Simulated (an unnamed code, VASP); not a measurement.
# Ge (Germanium): VASP beside the unnamed code, part 2 of 5

One calculation is typed for both programs; each brings its own data sets. How far apart do they land? The structure shown is the end of the unnamed-code relaxation below.

VASP 6.6.1 and the unnamed code.

So far: The starting structure; the unnamed code: relaxation, PBEsol.

### 3. VASP: single point, PBEsol, pair 1

Level of this step: PBEsol; plane waves and PAW (Ge_d) (VASP).

The same cell, functional, mesh and smearing now go to VASP, with its own data sets.

Lines of VASP's logs that name or quote its potential files are left out.

Input file INCAR:

```
SYSTEM = Ge
PREC = Accurate
ENCUT = 500
EDIFF = 1E-06
NELM = 120
ISMEAR = 0
SIGMA = 0.015
LREAL = .FALSE.
ALGO = Normal
GGA = PS
NBANDS = 20
LORBIT = 11
LWAVE = .FALSE.
LCHARG = .FALSE.
ISIF = 2
ISYM = 2
LASPH = .TRUE.
GGA_COMPAT = .FALSE.
EFERMI = MIDGAP
KPAR = 2
```

Input file POSCAR:

```
Ge
1.0
   -0.0001969461      2.7993207541      2.7993207541
    2.7993207541     -0.0001969461      2.7993207541
    2.7993207541      2.7993207541     -0.0001969461
Ge
2
Direct
    0.4999771075      0.4999771075      0.4999771075
    0.7500228925      0.7500228925      0.7500228925
```

Input file KPOINTS:

```
Points of the shifted mesh
1728
Reciprocal
 0.0416666667  0.0416666667  0.0416666667 1
 0.0416666667  0.0416666667  0.1250000000 1
 0.0416666667  0.0416666667  0.2083333333 1
 0.0416666667  0.0416666667  0.2916666667 1
 0.0416666667  0.0416666667  0.3750000000 1
 0.0416666667  0.0416666667  0.4583333333 1
 0.0416666667  0.0416666667  0.5416666667 1
 0.0416666667  0.0416666667  0.6250000000 1
 0.0416666667  0.0416666667  0.7083333333 1
 0.0416666667  0.0416666667  0.7916666667 1
 0.0416666667  0.0416666667  0.8750000000 1
 0.0416666667  0.0416666667  0.9583333333 1
 0.0416666667  0.1250000000  0.0416666667 1
 0.0416666667  0.1250000000  0.1250000000 1
 0.0416666667  0.1250000000  0.2083333333 1
 0.0416666667  0.1250000000  0.2916666667 1
 0.0416666667  0.1250000000  0.3750000000 1
 0.0416666667  0.1250000000  0.4583333333 1
 0.0416666667  0.1250000000  0.5416666667 1
 0.0416666667  0.1250000000  0.6250000000 1
 0.0416666667  0.1250000000  0.7083333333 1
 0.0416666667  0.1250000000  0.7916666667 1
 0.0416666667  0.1250000000  0.8750000000 1
 0.0416666667  0.1250000000  0.9583333333 1
 0.0416666667  0.2083333333  0.0416666667 1
 0.0416666667  0.2083333333  0.1250000000 1
 0.0416666667  0.2083333333  0.2083333333 1
 0.0416666667  0.2083333333  0.2916666667 1
 0.0416666667  0.2083333333  0.3750000000 1
 0.0416666667  0.2083333333  0.4583333333 1
 0.0416666667  0.2083333333  0.5416666667 1
 0.0416666667  0.2083333333  0.6250000000 1
 0.0416666667  0.2083333333  0.7083333333 1
 0.0416666667  0.2083333333  0.7916666667 1
 0.0416666667  0.2083333333  0.8750000000 1
 0.0416666667  0.2083333333  0.9583333333 1
 0.0416666667  0.2916666667  0.0416666667 1
 0.0416666667  0.2916666667  0.1250000000 1
 0.0416666667  0.2916666667  0.2083333333 1
 0.0416666667  0.2916666667  0.2916666667 1
 0.0416666667  0.2916666667  0.3750000000 1
 0.0416666667  0.2916666667  0.4583333333 1
 0.0416666667  0.2916666667  0.5416666667 1
 0.0416666667  0.2916666667  0.6250000000 1
 0.0416666667  0.2916666667  0.7083333333 1
 0.0416666667  0.2916666667  0.7916666667 1
 0.0416666667  0.2916666667  0.8750000000 1
 0.0416666667  0.2916666667  0.9583333333 1
 0.0416666667  0.3750000000  0.0416666667 1
 0.0416666667  0.3750000000  0.1250000000 1
 0.0416666667  0.3750000000  0.2083333333 1
 0.0416666667  0.3750000000  0.2916666667 1
 0.0416666667  0.3750000000  0.3750000000 1
 0.0416666667  0.3750000000  0.4583333333 1
 0.0416666667  0.3750000000  0.5416666667 1
 0.0416666667  0.3750000000  0.6250000000 1
 0.0416666667  0.3750000000  0.7083333333 1
 0.0416666667  0.3750000000  0.7916666667 1
 0.0416666667  0.3750000000  0.8750000000 1
 0.0416666667  0.3750000000  0.9583333333 1
 0.0416666667  0.4583333333  0.0416666667 1
 0.0416666667  0.4583333333  0.1250000000 1
 0.0416666667  0.4583333333  0.2083333333 1
 0.0416666667  0.4583333333  0.2916666667 1
 0.0416666667  0.4583333333  0.3750000000 1
 0.0416666667  0.4583333333  0.4583333333 1
 0.0416666667  0.4583333333  0.5416666667 1
 0.0416666667  0.4583333333  0.6250000000 1
 0.0416666667  0.4583333333  0.7083333333 1
 0.0416666667  0.4583333333  0.7916666667 1
 0.0416666667  0.4583333333  0.8750000000 1
 0.0416666667  0.4583333333  0.9583333333 1
 0.0416666667  0.5416666667  0.0416666667 1
 0.0416666667  0.5416666667  0.1250000000 1
 0.0416666667  0.5416666667  0.2083333333 1
 0.0416666667  0.5416666667  0.2916666667 1
 0.0416666667  0.5416666667  0.3750000000 1
 0.0416666667  0.5416666667  0.4583333333 1
 0.0416666667  0.5416666667  0.5416666667 1
 0.0416666667  0.5416666667  0.6250000000 1
 0.0416666667  0.5416666667  0.7083333333 1
 0.0416666667  0.5416666667  0.7916666667 1
 0.0416666667  0.5416666667  0.8750000000 1
 0.0416666667  0.5416666667  0.9583333333 1
 0.0416666667  0.6250000000  0.0416666667 1
 0.0416666667  0.6250000000  0.1250000000 1
 0.0416666667  0.6250000000  0.2083333333 1
 0.0416666667  0.6250000000  0.2916666667 1
 0.0416666667  0.6250000000  0.3750000000 1
 0.0416666667  0.6250000000  0.4583333333 1
 0.0416666667  0.6250000000  0.5416666667 1
 0.0416666667  0.6250000000  0.6250000000 1
 0.0416666667  0.6250000000  0.7083333333 1
 0.0416666667  0.6250000000  0.7916666667 1
 0.0416666667  0.6250000000  0.8750000000 1
 0.0416666667  0.6250000000  0.9583333333 1
 0.0416666667  0.7083333333  0.0416666667 1
 0.0416666667  0.7083333333  0.1250000000 1
 0.0416666667  0.7083333333  0.2083333333 1
 0.0416666667  0.7083333333  0.2916666667 1
 0.0416666667  0.7083333333  0.3750000000 1
 0.0416666667  0.7083333333  0.4583333333 1
 0.0416666667  0.7083333333  0.5416666667 1
 0.0416666667  0.7083333333  0.6250000000 1
 0.0416666667  0.7083333333  0.7083333333 1
 0.0416666667  0.7083333333  0.7916666667 1
 0.0416666667  0.7083333333  0.8750000000 1
 0.0416666667  0.7083333333  0.9583333333 1
 0.0416666667  0.7916666667  0.0416666667 1
 0.0416666667  0.7916666667  0.1250000000 1
 0.0416666667  0.7916666667  0.2083333333 1
 0.0416666667  0.7916666667  0.2916666667 1
[... 1390 lines left out ...]
 0.8750000000  0.4583333333  0.1250000000 1
 0.8750000000  0.4583333333  0.2083333333 1
 0.8750000000  0.4583333333  0.2916666667 1
 0.8750000000  0.4583333333  0.3750000000 1
 0.8750000000  0.4583333333  0.4583333333 1
 0.8750000000  0.4583333333  0.5416666667 1
 0.8750000000  0.4583333333  0.6250000000 1
 0.8750000000  0.4583333333  0.7083333333 1
 0.8750000000  0.4583333333  0.7916666667 1
 0.8750000000  0.4583333333  0.8750000000 1
 0.8750000000  0.4583333333  0.9583333333 1
 0.8750000000  0.5416666667  0.0416666667 1
 0.8750000000  0.5416666667  0.1250000000 1
 0.8750000000  0.5416666667  0.2083333333 1
 0.8750000000  0.5416666667  0.2916666667 1
 0.8750000000  0.5416666667  0.3750000000 1
 0.8750000000  0.5416666667  0.4583333333 1
 0.8750000000  0.5416666667  0.5416666667 1
 0.8750000000  0.5416666667  0.6250000000 1
 0.8750000000  0.5416666667  0.7083333333 1
 0.8750000000  0.5416666667  0.7916666667 1
 0.8750000000  0.5416666667  0.8750000000 1
 0.8750000000  0.5416666667  0.9583333333 1
 0.8750000000  0.6250000000  0.0416666667 1
 0.8750000000  0.6250000000  0.1250000000 1
 0.8750000000  0.6250000000  0.2083333333 1
 0.8750000000  0.6250000000  0.2916666667 1
 0.8750000000  0.6250000000  0.3750000000 1
 0.8750000000  0.6250000000  0.4583333333 1
 0.8750000000  0.6250000000  0.5416666667 1
 0.8750000000  0.6250000000  0.6250000000 1
 0.8750000000  0.6250000000  0.7083333333 1
 0.8750000000  0.6250000000  0.7916666667 1
 0.8750000000  0.6250000000  0.8750000000 1
 0.8750000000  0.6250000000  0.9583333333 1
 0.8750000000  0.7083333333  0.0416666667 1
 0.8750000000  0.7083333333  0.1250000000 1
 0.8750000000  0.7083333333  0.2083333333 1
 0.8750000000  0.7083333333  0.2916666667 1
 0.8750000000  0.7083333333  0.3750000000 1
 0.8750000000  0.7083333333  0.4583333333 1
 0.8750000000  0.7083333333  0.5416666667 1
 0.8750000000  0.7083333333  0.6250000000 1
 0.8750000000  0.7083333333  0.7083333333 1
 0.8750000000  0.7083333333  0.7916666667 1
 0.8750000000  0.7083333333  0.8750000000 1
 0.8750000000  0.7083333333  0.9583333333 1
 0.8750000000  0.7916666667  0.0416666667 1
 0.8750000000  0.7916666667  0.1250000000 1
 0.8750000000  0.7916666667  0.2083333333 1
 0.8750000000  0.7916666667  0.2916666667 1
 0.8750000000  0.7916666667  0.3750000000 1
 0.8750000000  0.7916666667  0.4583333333 1
 0.8750000000  0.7916666667  0.5416666667 1
 0.8750000000  0.7916666667  0.6250000000 1
 0.8750000000  0.7916666667  0.7083333333 1
 0.8750000000  0.7916666667  0.7916666667 1
 0.8750000000  0.7916666667  0.8750000000 1
 0.8750000000  0.7916666667  0.9583333333 1
 0.8750000000  0.8750000000  0.0416666667 1
 0.8750000000  0.8750000000  0.1250000000 1
 0.8750000000  0.8750000000  0.2083333333 1
 0.8750000000  0.8750000000  0.2916666667 1
 0.8750000000  0.8750000000  0.3750000000 1
 0.8750000000  0.8750000000  0.4583333333 1
 0.8750000000  0.8750000000  0.5416666667 1
 0.8750000000  0.8750000000  0.6250000000 1
 0.8750000000  0.8750000000  0.7083333333 1
 0.8750000000  0.8750000000  0.7916666667 1
 0.8750000000  0.8750000000  0.8750000000 1
 0.8750000000  0.8750000000  0.9583333333 1
 0.8750000000  0.9583333333  0.0416666667 1
 0.8750000000  0.9583333333  0.1250000000 1
 0.8750000000  0.9583333333  0.2083333333 1
 0.8750000000  0.9583333333  0.2916666667 1
 0.8750000000  0.9583333333  0.3750000000 1
 0.8750000000  0.9583333333  0.4583333333 1
 0.8750000000  0.9583333333  0.5416666667 1
 0.8750000000  0.9583333333  0.6250000000 1
 0.8750000000  0.9583333333  0.7083333333 1
 0.8750000000  0.9583333333  0.7916666667 1
 0.8750000000  0.9583333333  0.8750000000 1
 0.8750000000  0.9583333333  0.9583333333 1
 0.9583333333  0.0416666667  0.0416666667 1
 0.9583333333  0.0416666667  0.1250000000 1
 0.9583333333  0.0416666667  0.2083333333 1
 0.9583333333  0.0416666667  0.2916666667 1
 0.9583333333  0.0416666667  0.3750000000 1
 0.9583333333  0.0416666667  0.4583333333 1
 0.9583333333  0.0416666667  0.5416666667 1
 0.9583333333  0.0416666667  0.6250000000 1
 0.9583333333  0.0416666667  0.7083333333 1
 0.9583333333  0.0416666667  0.7916666667 1
 0.9583333333  0.0416666667  0.8750000000 1
 0.9583333333  0.0416666667  0.9583333333 1
 0.9583333333  0.1250000000  0.0416666667 1
 0.9583333333  0.1250000000  0.1250000000 1
 0.9583333333  0.1250000000  0.2083333333 1
 0.9583333333  0.1250000000  0.2916666667 1
 0.9583333333  0.1250000000  0.3750000000 1
 0.9583333333  0.1250000000  0.4583333333 1
 0.9583333333  0.1250000000  0.5416666667 1
 0.9583333333  0.1250000000  0.6250000000 1
 0.9583333333  0.1250000000  0.7083333333 1
 0.9583333333  0.1250000000  0.7916666667 1
 0.9583333333  0.1250000000  0.8750000000 1
 0.9583333333  0.1250000000  0.9583333333 1
 0.9583333333  0.2083333333  0.0416666667 1
 0.9583333333  0.2083333333  0.1250000000 1
 0.9583333333  0.2083333333  0.2083333333 1
 0.9583333333  0.2083333333  0.2916666667 1
 0.9583333333  0.2083333333  0.3750000000 1
 0.9583333333  0.2083333333  0.4583333333 1
 0.9583333333  0.2083333333  0.5416666667 1
 0.9583333333  0.2083333333  0.6250000000 1
 0.9583333333  0.2083333333  0.7083333333 1
 0.9583333333  0.2083333333  0.7916666667 1
 0.9583333333  0.2083333333  0.8750000000 1
 0.9583333333  0.2083333333  0.9583333333 1
 0.9583333333  0.2916666667  0.0416666667 1
 0.9583333333  0.2916666667  0.1250000000 1
 0.9583333333  0.2916666667  0.2083333333 1
 0.9583333333  0.2916666667  0.2916666667 1
 0.9583333333  0.2916666667  0.3750000000 1
 0.9583333333  0.2916666667  0.4583333333 1
 0.9583333333  0.2916666667  0.5416666667 1
 0.9583333333  0.2916666667  0.6250000000 1
 0.9583333333  0.2916666667  0.7083333333 1
 0.9583333333  0.2916666667  0.7916666667 1
 0.9583333333  0.2916666667  0.8750000000 1
 0.9583333333  0.2916666667  0.9583333333 1
 0.9583333333  0.3750000000  0.0416666667 1
 0.9583333333  0.3750000000  0.1250000000 1
 0.9583333333  0.3750000000  0.2083333333 1
 0.9583333333  0.3750000000  0.2916666667 1
 0.9583333333  0.3750000000  0.3750000000 1
 0.9583333333  0.3750000000  0.4583333333 1
 0.9583333333  0.3750000000  0.5416666667 1
 0.9583333333  0.3750000000  0.6250000000 1
 0.9583333333  0.3750000000  0.7083333333 1
 0.9583333333  0.3750000000  0.7916666667 1
 0.9583333333  0.3750000000  0.8750000000 1
 0.9583333333  0.3750000000  0.9583333333 1
 0.9583333333  0.4583333333  0.0416666667 1
 0.9583333333  0.4583333333  0.1250000000 1
 0.9583333333  0.4583333333  0.2083333333 1
 0.9583333333  0.4583333333  0.2916666667 1
 0.9583333333  0.4583333333  0.3750000000 1
 0.9583333333  0.4583333333  0.4583333333 1
 0.9583333333  0.4583333333  0.5416666667 1
 0.9583333333  0.4583333333  0.6250000000 1
 0.9583333333  0.4583333333  0.7083333333 1
 0.9583333333  0.4583333333  0.7916666667 1
 0.9583333333  0.4583333333  0.8750000000 1
 0.9583333333  0.4583333333  0.9583333333 1
 0.9583333333  0.5416666667  0.0416666667 1
 0.9583333333  0.5416666667  0.1250000000 1
 0.9583333333  0.5416666667  0.2083333333 1
 0.9583333333  0.5416666667  0.2916666667 1
 0.9583333333  0.5416666667  0.3750000000 1
 0.9583333333  0.5416666667  0.4583333333 1
 0.9583333333  0.5416666667  0.5416666667 1
 0.9583333333  0.5416666667  0.6250000000 1
 0.9583333333  0.5416666667  0.7083333333 1
 0.9583333333  0.5416666667  0.7916666667 1
 0.9583333333  0.5416666667  0.8750000000 1
 0.9583333333  0.5416666667  0.9583333333 1
 0.9583333333  0.6250000000  0.0416666667 1
 0.9583333333  0.6250000000  0.1250000000 1
 0.9583333333  0.6250000000  0.2083333333 1
 0.9583333333  0.6250000000  0.2916666667 1
 0.9583333333  0.6250000000  0.3750000000 1
 0.9583333333  0.6250000000  0.4583333333 1
 0.9583333333  0.6250000000  0.5416666667 1
 0.9583333333  0.6250000000  0.6250000000 1
 0.9583333333  0.6250000000  0.7083333333 1
 0.9583333333  0.6250000000  0.7916666667 1
 0.9583333333  0.6250000000  0.8750000000 1
 0.9583333333  0.6250000000  0.9583333333 1
 0.9583333333  0.7083333333  0.0416666667 1
 0.9583333333  0.7083333333  0.1250000000 1
 0.9583333333  0.7083333333  0.2083333333 1
 0.9583333333  0.7083333333  0.2916666667 1
 0.9583333333  0.7083333333  0.3750000000 1
 0.9583333333  0.7083333333  0.4583333333 1
 0.9583333333  0.7083333333  0.5416666667 1
 0.9583333333  0.7083333333  0.6250000000 1
 0.9583333333  0.7083333333  0.7083333333 1
 0.9583333333  0.7083333333  0.7916666667 1
 0.9583333333  0.7083333333  0.8750000000 1
 0.9583333333  0.7083333333  0.9583333333 1
 0.9583333333  0.7916666667  0.0416666667 1
 0.9583333333  0.7916666667  0.1250000000 1
 0.9583333333  0.7916666667  0.2083333333 1
 0.9583333333  0.7916666667  0.2916666667 1
 0.9583333333  0.7916666667  0.3750000000 1
 0.9583333333  0.7916666667  0.4583333333 1
 0.9583333333  0.7916666667  0.5416666667 1
 0.9583333333  0.7916666667  0.6250000000 1
 0.9583333333  0.7916666667  0.7083333333 1
 0.9583333333  0.7916666667  0.7916666667 1
 0.9583333333  0.7916666667  0.8750000000 1
 0.9583333333  0.7916666667  0.9583333333 1
 0.9583333333  0.8750000000  0.0416666667 1
 0.9583333333  0.8750000000  0.1250000000 1
 0.9583333333  0.8750000000  0.2083333333 1
 0.9583333333  0.8750000000  0.2916666667 1
 0.9583333333  0.8750000000  0.3750000000 1
 0.9583333333  0.8750000000  0.4583333333 1
 0.9583333333  0.8750000000  0.5416666667 1
 0.9583333333  0.8750000000  0.6250000000 1
 0.9583333333  0.8750000000  0.7083333333 1
 0.9583333333  0.8750000000  0.7916666667 1
 0.9583333333  0.8750000000  0.8750000000 1
 0.9583333333  0.8750000000  0.9583333333 1
 0.9583333333  0.9583333333  0.0416666667 1
 0.9583333333  0.9583333333  0.1250000000 1
 0.9583333333  0.9583333333  0.2083333333 1
 0.9583333333  0.9583333333  0.2916666667 1
 0.9583333333  0.9583333333  0.3750000000 1
 0.9583333333  0.9583333333  0.4583333333 1
 0.9583333333  0.9583333333  0.5416666667 1
 0.9583333333  0.9583333333  0.6250000000 1
 0.9583333333  0.9583333333  0.7083333333 1
 0.9583333333  0.9583333333  0.7916666667 1
 0.9583333333  0.9583333333  0.8750000000 1
 0.9583333333  0.9583333333  0.9583333333 1
```

The projector-augmented-wave data sets are Ge_d (PBE family, release 64).

On the command line:

```sh
> mpirun -np 2 vasp_std
```

Output:

```text
[banner, memory and clock lines left out]
running    2 mpi-ranks, on    1 nodes
 distrk:  each k-point on    1 cores,    2 groups
 distr:  one band on    1 cores,    1 groups

 POSCAR found type information on POSCAR Ge
 POSCAR found :  1 types and       2 ions
|                                                                             |
|               ----> ADVICE to this user running VASP <----                  |
|                                                                             |
|     You enforced a specific xc type in the INCAR file but a different       |
|     [... a line on the potential file left out ...]
|     I HOPE YOU KNOW WHAT YOU ARE DOING!                                     |
|                                                                             |

 LDA part: xc-table for (Slater+PW92), standard interpolation
 POSCAR, INCAR and KPOINTS ok, starting setup
 FFT: planning ... GRIDC
 FFT: planning ... GRID_SOFT
 FFT: planning ... GRID
 WAVECAR not read
 entering main loop
       N       E                     dE             d eps       ncg     rms          rms(c)
DAV:   1     0.181637265522E+03    0.18164E+03   -0.14583E+04 74484   0.378E+03
DAV:   2     0.152347755335E+02   -0.16640E+03   -0.16192E+03 69264   0.585E+02
DAV:   3    -0.924060914654E+01   -0.24475E+02   -0.24298E+02 77900   0.143E+02
DAV:   4    -0.100123569052E+02   -0.77175E+00   -0.77120E+00 78020   0.301E+01
DAV:   5    -0.100248857926E+02   -0.12529E-01   -0.12528E-01 77528   0.417E+00    0.340E+00
DAV:   6    -0.991124712515E+01    0.11364E+00   -0.39199E-02 88952   0.236E+00    0.193E+00
DAV:   7    -0.985738064249E+01    0.53866E-01   -0.66896E-02 72320   0.255E+00    0.159E-01
DAV:   8    -0.985844813629E+01   -0.10675E-02   -0.71329E-03 79196   0.119E+00    0.522E-02
DAV:   9    -0.985855474887E+01   -0.10661E-03   -0.22802E-04 77032   0.207E-01    0.918E-03
DAV:  10    -0.985856338803E+01   -0.86392E-05   -0.15319E-05 89520   0.362E-02    0.541E-03
DAV:  11    -0.985856454299E+01   -0.11550E-05   -0.34675E-06 78116   0.270E-02    0.124E-03
DAV:  12    -0.985856417641E+01    0.36658E-06   -0.50128E-07 43344   0.148E-02
   1 F= -.98585642E+01 E0= -.98585642E+01  d E =-.108529E-42
```

[end of part 2 of 5]

[Lines on the potential files, build, host, timing and source positions are cut from VASP's logs without a mark.]

[Logs are printed without paths, hosts, clocks, repeated set-up lines and the standing remarks that a program may print on its own settings, such as how far it seeks lower states.]

[Hosts, paths, dates, database ids (printed as entryN), source tags and the programs' standing remarks are cut or masked in the printed files.]

[VASP runs that did not converge can be left out without a line of their own.]
